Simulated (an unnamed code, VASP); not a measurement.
## BN in two plane-wave programs

Wanted: the spread between two codes on one cell, functional and k mesh. The cell is taken from a series of runs on this material, whose earlier steps may have relaxed, scaled, displaced or heated it; both programs get it as it stands.

Main program and level: unnamed code; plane waves, with VASP 6.6.1 beside it; PBEsol.

## Step 1: Set-up

Symmetry: P6_3/mmc, No. 194, hexagonal system. The conventional cell has a = 2.500 Å, b = 2.500 Å, c = 6.414 Å, α = 90.00°, β = 90.00°, γ = 120.00°. Nearest to N lie 3 B at 1.44 Å. Nearest to B lie 3 N at 1.44 Å. Farther neighbours and most contacts between anions are not listed.

## Step 2: unnamed code: dielectric response, PBEsol

The unnamed code runs on its PAW soft_1 files.

The response to a field tests empty states and converges slowly with the mesh.

The input, input.yaml:

```yaml
crystal:
  lattice:
    - [2.4998792934, 0.0, 0.0]
    - [-1.2499396467, 2.1649589745, 0.0]
    - [0.0, 0.0, 6.4141752627]
  atoms:
    - { symbol: "N", position: [0.6666666667, 0.3333333333, 0.25] }
    - { symbol: "N", position: [0.3333333333, 0.6666666667, 0.75] }
    - { symbol: B, position: [0.6666666667, 0.3333333333, 0.75] }
    - { symbol: B, position: [0.3333333333, 0.6666666667, 0.25] }
kpoints:
  mp_grid: { grid: [10, 10, 4] }
scf:
  occupations: { method: fixed }
hamiltonian:
  xc: pbesol
  pseudopotentials: { kind: paw, paw: { folder: soft_1 }, xc_functional: pbe }
dielectric: {}
```

The run is started by

```
$ dft run input.yaml --threads 4 --pin off --max-ram 8192MiB --backend cpu --events-out ev --progress --plain --runs-dir out
```

Numbers of over 12 decimals in the logs are rounded to 6 here.

Output:

```text
Engine: dft, x86_64-unknown-linux-gnu
Pseudopotentials: kind: paw
Pseudopotential: N, paw, valence charge 5, recommended cutoff 420 eV (normal), soft_1/N.paw
Pseudopotential: B, paw, valence charge 3, recommended cutoff 420 eV (normal), soft_1/B.paw
Functional definition: PBEsol
  exchange = pbesol_x
  correlation = pbesol_c
Crystal: 4 atoms, lattice volume = 34.714 Å³
Basis set: ecut = 420 eV, 663 PW (Γ), exchange–correlation on 36×36×96 points (8 copies of the dense FFT grid, shifted against one another)
Bands: 12, of which v1, the nominal top of the filled ones, is band 8 counted from 1 (7 counted from 0)
Symmetry: 24 space group operations
k-points: 117 of 400 (irreducible under 2 space group operations, time reversal used)
Non-local potential: N, projectors of the file, l = 0: 2, l = 1: 2, l = 2: 1
Non-local potential: B, projectors of the file, l = 0: 2, l = 1: 2, l = 2: 1
PAW form: soft (Blöchl's): semilocal exchange-correlation on the pseudo side does not see the compensation charge
PAW frozen core: N, regenerated for the run's functional, and the local potential with it (the file was generated under x = pbe(κ = 0.804, μ = 0.219515), c = pbe(β = 0.066725))
PAW frozen core: B, regenerated for the run's functional, and the local potential with it (the file was generated under x = pbe(κ = 0.804, μ = 0.219515), c = pbe(β = 0.066725))
PAW one-centre angular grid: N, 110 points (default); XC on 64 Gauss nodes
PAW one-centre angular grid: B, 110 points (default); XC on 64 Gauss nodes
Initial density: superposition of atomic densities (chi_scale 0.1, normalization cell, long waves kept (reshape's long-wave potential 0.01 eV rms))
Initial wavefunctions: pseudopotential atomic-orbital guess
Functional: x = pbesol(κ = 0.804, μ = 0.123457), c = pbesol(β = 0.046)
SCF iter   1: F=—  HF=-1070.071638 eV  |F-HF|=—  |Δ(HF+E_count)|=         —  Δρ=1.44e-1  dr2=7.01e0  ethr=3.10e-3  ⟨swp⟩=5.0  Hψ=7408  notcnv=0  defer=170
preconditioner: auto → none  [insulator: Δε(μ)=5.601 eV  Ē_g=17.014 eV  n_scr=4 (ndim 8)  ℏωp=25.2 eV  f_vac=0.000  ε∞_Penn≈3.2]
SCF iter   2: F=—  HF=-1067.802839 eV  |F-HF|=—  |Δ(HF+E_count)|=    2.27e0  Δρ=6.81e-2  dr2=8.54e-1  ethr=3.10e-3  ⟨swp⟩=3.0  Hψ=3975  notcnv=0  defer=211
SCF iter   3: F=—  HF=-1067.571955 eV  |F-HF|=—  |Δ(HF+E_count)|=   2.31e-1  Δρ=2.26e-2  dr2=9.76e-2  ethr=3.10e-3  ⟨swp⟩=2.4  Hψ=2947  notcnv=0  defer=223
SCF iter   4: F=—  HF=-1067.556586 eV  |F-HF|=—  |Δ(HF+E_count)|=   1.54e-2  Δρ=8.74e-3  dr2=1.51e-2  ethr=6.10e-4  ⟨swp⟩=1.7  Hψ=1889  notcnv=0  defer=227
SCF iter   5: F=—  HF=-1067.554578 eV  |F-HF|=—  |Δ(HF+E_count)|=   2.01e-3  Δρ=1.36e-3  dr2=3.32e-4  ethr=9.41e-5  ⟨swp⟩=3.0  Hψ=2692  notcnv=0  defer=234
SCF iter   6: F=—  HF=-1067.554598 eV  |F-HF|=—  |Δ(HF+E_count)|=   1.99e-5  Δρ=1.89e-4  dr2=7.47e-6  ethr=2.07e-6  ⟨swp⟩=2.0  Hψ=2238  notcnv=0  defer=229
SCF iter   7: F=—  HF=-1067.554597 eV  |F-HF|=—  |Δ(HF+E_count)|=   1.11e-6  Δρ=7.89e-6  dr2=1.78e-8  ethr=4.67e-8  ⟨swp⟩=2.8  Hψ=2390  notcnv=0  defer=21
SCF iter   8: F=—  HF=-1067.554597 eV  |F-HF|=—  |Δ(HF+E_count)|=   2.57e-7  Δρ=3.86e-7  dr2=4.16e-11  ethr=1.00e-12  ⟨swp⟩=3.3  Hψ=7124  notcnv=0
SCF iter   9: F=-1067.554597 eV  HF=-1067.554597 eV  |F-HF|=0.00e0  |Δ(HF+E_count)|=  7.28e-12  Δρ=2.44e-8  dr2=1.72e-13  ethr=1.00e-12  ⟨swp⟩=1.0  Hψ=4048  notcnv=0
SCF 1 converged in 9 iterations: F = -1067.554597 eV  dr2 = 1.72e-13
  greatest PAW one-centre occupation: 0.798 electrons in one spin orbital (limit 2), on the N atom at site 1 (counted from 0), in its partial waves of l = 0
NSCF: frozen V_eff on 2 k-points
DFPT response loops at Γ: preconditioner auto → Resta (q_TF=auto, 2.398 Å⁻¹)  ε∞=3.8 (no band partly filled); β = 1.00, the filter's whole step (`scf.mixing.beta` (0.50) is not read by the response loops at its default; to damp them type it under 1.00, their step now; it binds the ground state too); Broyden in place of MSR1
── the response to a field inside a basis, on 10×10×4 k-points: an SCF that follows is theirs, and a resumed run solves both again ──
Bands: 9, of which v1, the nominal top of the filled ones, is band 8 counted from 1 (7 counted from 0)
k-points: 60 of 400 (irreducible under 8 space group operations)
Initial density: handed on by an earlier stage of this run
Initial wavefunctions: pseudopotential atomic-orbital guess (no wavefunctions were taken with the density)
Eigensolver: Dense (60 Hₖ)
SCF iter   1: F=—  HF=-1067.556135 eV  |F-HF|=—  |Δ(HF+E_count)|=         —  Δρ=2.62e-4  dr2=3.11e-6  ethr=1.00e-1
preconditioner: auto → none  [insulator: Δε(μ)=4.227 eV  Ē_g=13.192 eV  n_scr=4 (ndim 8)  ℏωp=25.2 eV  f_vac=0.007  ε∞_Penn≈4.7]
SCF iter   2: F=—  HF=-1067.556137 eV  |F-HF|=—  |Δ(HF+E_count)|=   2.53e-6  Δρ=1.26e-4  dr2=8.02e-7  ethr=1.95e-8
SCF iter   3: F=—  HF=-1067.556138 eV  |F-HF|=—  |Δ(HF+E_count)|=   1.03e-6  Δρ=3.89e-5  dr2=2.63e-7  ethr=5.01e-9
SCF iter   4: F=-1067.556138 eV  HF=-1067.556138 eV  |F-HF|=6.83e-10  |Δ(HF+E_count)|=   3.85e-8  Δρ=3.72e-6  dr2=1.41e-9  ethr=1.64e-9
SCF 1 converged in 4 iterations: F = -1067.556138 eV  dr2 = 1.41e-9
DFPT response loops at Γ: mixed as the last ones told, above
SCF converged after 9 iterations
Free energy (F): -1067.554597 eV
Harris-Foulkes:  -1067.554597 eV  (|F-HF|=0.00e0)
Internal energy: -1067.554597 eV  (E = F + TS)
E sigma→0 (E₀):  -1067.554597 eV
Fermi energy:    5.115842 eV
--- Per-component energies (eV) ---
  E_band       = -33.046407
  E_kinetic    = 362.327097
  E_local      = -624.342057  (includes V_loc(G=0)·N_el)
  E_nonlocal   = 86.728735
  E_hartree    = 207.975236
  E_xc         = -182.273427
  E_vxc        = -225.854811  (∫ρ·V_xc dr)
  E_paw        = -398.338109  (= ΣΔE_a)
  E_vpaw       = -47.857604  (= ΣTr[D̂ρ^β])
  E_aug_tail   = 0.001764  (compensation charges beyond the density's cutoff)
  E_ewald      = -519.719457
  E_core_change = 0.085619  (= ΣΔE_core)
  E_smearing   = -0.000000  (= −TS)
  E_closure    = -0.000000  (closes the sum)
  Σ components = -1067.554597   (vs F -1067.554597, Δ=0.00e0)
--- Band table (eV; the first three rows and the last of 117) ---
  k-point 0: bands = [... 4 lower, 3.7496, 3.7496, 3.8030, 3.8030, 10.3392, 15.6634, 16.5977, 16.5977]
  k-point 1: bands = [... 4 lower, 3.7574, 3.7574, 3.7946, 3.7946, 11.1282, 14.7988, 16.6212, 16.6212]
  k-point 2: bands = [... 4 lower, 3.7761, 3.7761, 3.7761, 3.7761, 12.9435, 12.9435, 16.6793, 16.6793]
  k-point 116: bands = [... 4 lower, -0.5960, -0.5321, 3.3614, 4.4703, 10.3706, 11.0276, 16.1339, 17.3691]
--- Dielectric response (ions clamped): 3 representative field directions + reference, inside a basis on a mesh of 400 k-points (Σ response iterations 12) ---
  ε∞ (high-frequency dielectric tensor):
        4.924106     0.000000     0.000000
        0.000000     4.924106    -0.000000
        0.000000    -0.000000     2.920811
  Born effective charges Z* (e; rows j = field, columns β = displacement):
    site 0:
        -2.71385    0.00000   -0.00000
         0.00000   -2.71385    0.00000
        -0.00000    0.00000   -0.82632
    site 1:
        -2.71385   -0.00000   -0.00000
         0.00000   -2.71385    0.00000
        -0.00000    0.00000   -0.82632
    site 2:
         2.71385    0.00000    0.00000
        -0.00000    2.71385   -0.00000
         0.00000   -0.00000    0.82632
    site 3:
         2.71385    0.00000    0.00000
        -0.00000    2.71385   -0.00000
         0.00000   -0.00000    0.82632
  Z* charge neutrality: 1.693e-3 e pre-enforcement
  solved inside a basis spanned on kpoints, on 10×10×4 k-points, its susceptibility summed on 16×16×6: ε∞ is read to err by 1.3e-2, Z* by 9.8e-3 e (field_mesh: kpoints solves on kpoints); Z* is corrected for what the basis lacks
```

Elapsed: 28 s, on 4 threads of Intel Xeon at 2.50GHz (Skylake/Cascade Lake), shared host; peak memory 0.5 GiB.

The column dr2 measures how far the density is from self-consistency, as an energy; F and HF (Harris–Foulkes) agree once it is small.

(Part 1 of 2 ends here.)

[Lines on the potential files, build, host, timing and source positions are cut from VASP's logs without a mark.]

[Logs are printed without paths, hosts, clocks, repeated set-up lines and the standing remarks that a program may print on its own settings, such as how far it seeks lower states.]

[Hosts, paths, dates, database ids (printed as entryN), source tags and the programs' standing remarks are cut or masked in the printed files.]

[VASP runs that did not converge can be left out without a line of their own.]
